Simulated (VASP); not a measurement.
# TlBi2 (P6/mmm) in VASP: a series of runs

TlBi2 is run at these levels: PBEsol; tasks: single point.

All numbers are computed with VASP 6.6.1; they aren't measurements. Logs are shortened: lines on timing, memory, paths and dates and some standing lists are left out, and cuts for length are marked.

### 1 The cell of the first run

The structure is hexagonal, space group P6/mmm (No. 191). Conventional cell: a = 5.682 Å, b = 5.682 Å, c = 3.377 Å, α = 90.00°, β = 90.00°, γ = 120.00°. Tl (site symmetry 6/mmm) has 2 Tl at 3.38 Å and 12 Bi at 3.69 Å within 4.4 Å. Within 4.3 Å of Bi (site symmetry -6m2) lie 5 Bi at 3.28 to 3.38 Å and 6 Tl at 3.69 Å.

### 2 Single point, PBEsol (31.47 Å³/atom)

Contents of INCAR:

```
SYSTEM = TlBi2
ALGO     = Fast           ! electronic algorithm
EDIFF    = 1E-6           ! SCF threshold, eV
ENCUT    = 520            ! plane-wave cutoff, eV
GGA      = PS             ! functional
ISIF     = 2              ! what is computed and relaxed
ISMEAR   = 0              ! smearing method
LASPH    = .True.         ! aspherical terms in the spheres
LCHARG   = .True.         ! write CHGCAR
LELF     = .True.         ! ELF
LREAL    = .False.        ! projectors in reciprocal space
LVHAR    = .True.       
LWAVE    = .False.        ! write WAVECAR
NBANDS   = 28             ! bands
NELM     = 80             ! most SCF steps
PREC     = Accurate       ! precision mode
SIGMA    = 0.1            ! smearing width, eV
```

Contents of KPOINTS:

```
k-points
0
Gamma
  12 12 12
  0 0 0
```

Contents of POSCAR:

```
TlBi2
1.0
    5.6820781378      0.0000000000      0.0000000000
   -2.8410390689      4.9208240136      0.0000000000
    0.0000000000      0.0000000000      3.3769063242
Tl Bi
1 2
Direct
    0.0000000000      0.0000000000      0.0000000000
    0.6666666667      0.3333333333      0.5000000000
    0.3333333333      0.6666666667      0.5000000000
```

Potentials or basis: VASP PAW PBE potentials, release 64 (Tl_d, Bi_d).

Command:

```sh
$ cat potpaw_PBE.64/Tl_d/POTCAR potpaw_PBE.64/Bi_d/POTCAR > POTCAR
$ mpirun -np 1 vasp_std > vasp.out
```

OUTCAR:

```text
SYSTEM = TlBi2
   EDIFF = 1E-6
   ENCUT = 520
   GGA = PS
   ISIF = 2
   ISMEAR = 0
   LASPH = .True.
   LREAL = .False.
   NELM = 80
   PREC = Accurate

 ion  position               nearest neighbor table
   1  0.000  0.000  0.000-   2 3.69   3 3.69   2 3.69   3 3.69   3 3.69   3 3.69   2 3.69   2 3.69
                             2 3.69   2 3.69   3 3.69   3 3.69
   2  0.667  0.333  0.500-   3 3.28   3 3.28   3 3.28   1 3.69   1 3.69   1 3.69   1 3.69   1 3.69
                             1 3.69
   3  0.333  0.667  0.500-   2 3.28   2 3.28   2 3.28   1 3.69   1 3.69   1 3.69   1 3.69   1 3.69
                             1 3.69

  LATTYP: Found a hexagonal cell.
 ALAT       =     5.6820781378
 C/A-ratio  =     0.5943083221

  Lattice vectors:

 A1 = (   5.6820781378,   0.0000000000,   0.0000000000)
 A2 = (  -2.8410390689,   4.9208240136,   0.0000000000)
 A3 = (   0.0000000000,   0.0000000000,   3.3769063242)

Analysis of symmetry for initial positions (statically):
=====================================================================
 Subroutine PRICEL returns:
 Original cell was already a primitive cell.

 Routine SETGRP: Setting up the symmetry group for a
 hexagonal supercell.

 Subroutine GETGRP returns: Found 24 space group operations
 (whereof 24 operations were pure point group operations)
 out of a pool of 24 trial point group operations.

The static configuration has the point symmetry D_6h.

Analysis of symmetry for dynamics (positions and initial velocities):
=====================================================================
 Subroutine PRICEL returns:
 Original cell was already a primitive cell.

 Routine SETGRP: Setting up the symmetry group for a
 hexagonal supercell.

 Subroutine GETGRP returns: Found 24 space group operations
 (whereof 24 operations were pure point group operations)
 out of a pool of 24 trial point group operations.

The dynamic configuration has the point symmetry D_6h.

 Subroutine INISYM returns: Found 24 space group operations
 (whereof 24 operations are pure point group operations),
 and found     1 'primitive' translations

----------------------------------------------------------------------------------------

                                     Primitive cell

  volume of cell :      94.4200
[... 86 lines left out ...]
   LNONCOLLINEAR =      F non collinear calculations
   LSORBIT =      F    spin-orbit coupling
   LASPH  =      T    aspherical Exc in radial PAW
   ENCUT  =  520.0 eV  38.22 Ry    6.18 a.u.  10.56 10.56  6.28*2*pi/ulx,y,z
   NELM   =     80;   NELMIN=  2; NELMDL= -5     # of ELM steps
   EDIFF  = 0.1E-05   stopping-criterion for ELM
   LREAL  =      F    real-space projection
   EDIFFG = 0.1E-04   stopping-criterion for IOM
   NSW    =      0    number of steps for IOM
   IBRION =     -1    ionic relax: 0-MD 1-quasi-New 2-CG
   NFREE  =      0    steps in history (QN), initial steepest desc. (CG)
   ISIF   =      2    stress and relaxation
   ISYM   =      2    0-nonsym 1-usesym 2-fastsym
   POTIM  = 0.5000    time-step for ionic-motion
   TEBEG  =    0.0;   TEEND  =   0.0 temperature during run
   PSTRESS=    0.0 pullay stress
   NELECT =      43.0000    total number of electrons
   NUPDOWN=      -1.0000    fix difference up-down
   EMIN   =  10.00;   EMAX   =-10.00  energy-range for DOS
   EFERMI =   0.00;   METHOD = LEGACY
   ISMEAR =     0;   SIGMA  =   0.10  broadening in eV -4-tet -1-fermi 0-gaus
   EFERMI_NEDOS =   21; number of points for ismear=-14 and -15
   IALGO  =     68    algorithm
   IMIX   =      4    mixing-type and parameters
     AMIX     =   0.40;   BMIX     =  1.00
     AMIX_MAG =   1.60;   BMIX_MAG =  1.00
  volume/ion in A,a.u.               =      31.47       212.39
  Fermi-wavevector in a.u.,A,eV,Ry     =   1.259533  2.380173 21.584609  1.586424
  Thomas-Fermi vector in A             =   2.393088
   LORBIT       =      0    0 simple, 1 ext, 2 COOP (PROOUT), +10 PAW based schemes
   GGA     = PS    functional components
   LHFCALC =     F    Hartree Fock is set to
   AEXX    =    0.0000 exact exchange contribution
   IVDW    =     0    specifies the selected vdW correction
   LEPSILON=     F    determine dielectric tensor
   LRPA    =     F    only Hartree local field effects (RPA)
 non-spin polarized calculation
 RMM-DIIS sequential band-by-band and
 Gauss-broadening in eV      SIGMA  =   0.10
  energy-cutoff  :      520.00
  volume of cell :       94.42
 maximum number of plane-waves:      2581
   NGX = 21   NGY = 21   NGZ = 13

 number of electron      42.9999994 magnetization

 Free energy of the ion-electron system (eV)
  ---------------------------------------------------
  ext. energy  EPLUGINS =         0.00000000
  ---------------------------------------------------
  free energy    TOTEN  =       -11.30518197 eV

  energy without entropy =      -11.29473051  energy(sigma->0) =      -11.29995624

 E-fermi :   6.9331     XC(G=0): -10.2040

 val. band max:        6.9283710824   @ k =   0.1667   0.0833   0.0833
 cond. band min:       6.9478346477   @ k =   0.2500   0.1667   0.2500
 fundamental gap:      0.0194635653
 Fermi energy:         6.9331358216

 k-point     1 :       0.0000    0.0000    0.0000
  band No.  band energies     occupation
      1     -16.0292      2.00000
      2     -15.9418      2.00000
      3     -15.9418      2.00000
      4     -15.9255      2.00000
      5     -15.8659      2.00000
      6     -15.8659      2.00000
[... 733 lines left out ...]
     27      13.5075      0.00000
     28      15.0333      0.00000

 [... further k-points ...]

------------------------ aborting loop because EDIFF is reached ----------------------------------------

  FORCE on cell =-STRESS in cart. coord.  units (eV):
  Direction    XX          YY          ZZ          XY          YZ          ZX
  --------------------------------------------------------------------------------------
  -------------------------------------------------------------------------------------
  Total       -0.8427029     -0.8427029     -0.7968338      0.0000000      0.0000000      0.0000000
  in kB      -14.2995061    -14.2995061    -13.5211703      0.0000000      0.0000000      0.0000000
  external PRESSURE =     -14.0400608 kB  Pullay stress =       0.0000000 kB

 VOLUME and BASIS-vectors are now :
 -----------------------------------------------------------------------------
  energy-cutoff  :      520.00
  volume of cell :       94.42
      direct lattice vectors                 reciprocal lattice vectors
     5.682078138  0.000000000  0.000000000     0.175991948  0.101608999  0.000000000
    -2.841039069  4.920824014  0.000000000     0.000000000  0.203217997  0.000000000
     0.000000000  0.000000000  3.376906324     0.000000000  0.000000000  0.296129032

 POSITION                                       TOTAL-FORCE (eV/Angst)
 -----------------------------------------------------------------------------------
      0.00000      0.00000      0.00000        -0.000000     -0.000000      0.000000
      2.84104      1.64027      1.68845        -0.000000      0.000000      0.000000
     -0.00000      3.28055      1.68845         0.000000     -0.000000      0.000000
 -----------------------------------------------------------------------------------
    total drift:                               -0.000000      0.000000     -0.000000

  FREE ENERGIE OF THE ION-ELECTRON SYSTEM (eV)
  ---------------------------------------------------
  free  energy   TOTEN  =       -11.3051819716 eV

  energy  without entropy=      -11.2947305085  energy(sigma->0) =      -11.29995624
```

OSZICAR:

```text
N       E                     dE             d eps       ncg     rms          rms(c)
DAV:   1     0.425615658143E+03    0.42562E+03   -0.22311E+04  7452   0.174E+03
DAV:   2     0.261001448501E+02   -0.39952E+03   -0.39175E+03  7496   0.476E+02
DAV:   3    -0.997748140706E+01   -0.36078E+02   -0.35508E+02  8740   0.154E+02
DAV:   4    -0.112834404895E+02   -0.13060E+01   -0.13017E+01  8320   0.294E+01
DAV:   5    -0.113465863617E+02   -0.63146E-01   -0.63139E-01 10324   0.627E+00    0.213E+00
RMM:   6    -0.113119208546E+02    0.34666E-01   -0.69427E-02  7950   0.199E+00    0.147E+00
RMM:   7    -0.113052145750E+02    0.67063E-02   -0.39453E-02  8099   0.152E+00    0.531E-01
RMM:   8    -0.113050925499E+02    0.12203E-03   -0.62816E-03  9445   0.640E-01    0.310E-02
RMM:   9    -0.113051729490E+02   -0.80399E-04   -0.11073E-03 10976   0.229E-01    0.251E-02
RMM:  10    -0.113051771987E+02   -0.42497E-05   -0.15497E-04 10896   0.129E-01    0.836E-03
RMM:  11    -0.113051827528E+02   -0.55542E-05   -0.76530E-05 11090   0.557E-02    0.558E-03
RMM:  12    -0.113051819716E+02    0.78120E-06   -0.80225E-06  7415   0.216E-02
   1 F= -.11305182E+02 E0= -.11299956E+02  d E =-.104515E-01
```

stdout:

```text
POSCAR found type information on POSCAR TlBi
 POSCAR found :  2 types and       3 ions
 scaLAPACK will be used
 -----------------------------------------------------------------------------
|                                                                             |
|                                                                             |
|     You enforced a specific xc type in the INCAR file but a different       |
|     I HOPE YOU KNOW WHAT YOU ARE DOING!                                     |
|                                                                             |
 -----------------------------------------------------------------------------

 LDA part: xc-table for (Slater+PW92), standard interpolation
 POSCAR, INCAR and KPOINTS ok, starting setup
 FFT: planning ... GRIDC
 FFT: planning ... GRID_SOFT
 FFT: planning ... GRID
 WAVECAR not read
 entering main loop
```

It took 2.3 min on 1 thread of AMD EPYC 9R45 (Zen 5), shared host; peak memory 0.41 GiB.

What came out:

```yaml
Free_energy: -11.3052 eV
Pressure: -1.4 GPa
Band_gap_on_the_k_mesh: zero (an odd number of electrons rules out a gap without spin polarisation)
```

Levels at points of the mesh, in eV from the Fermi level:
```tsv
k point	band 19	band 20	band 21	band 22	band 23	band 24	band 25	band 26
(0.00, 0.00, 0.00)	-3.20	-3.20	-1.92	-1.92	2.24	5.44	6.56	6.60
(0.50, 0.00, 0.00)	-4.50	-0.50	-0.06	1.86	2.93	3.34	3.40	4.06
(0.00, 0.00, 0.50)	-2.02	-1.78	-1.73	-1.73	-0.33	1.47	1.47	2.02
(0.50, 0.00, 0.50)	-4.22	-2.65	-2.48	-2.25	1.25	2.32	2.35	3.39
```

Caveat: the PAW data sets were made with another functional, which shifts forces and pressure a little; spin-orbit coupling is left out, which moves the levels of the heavy elements.

[end of part 1 of 3]
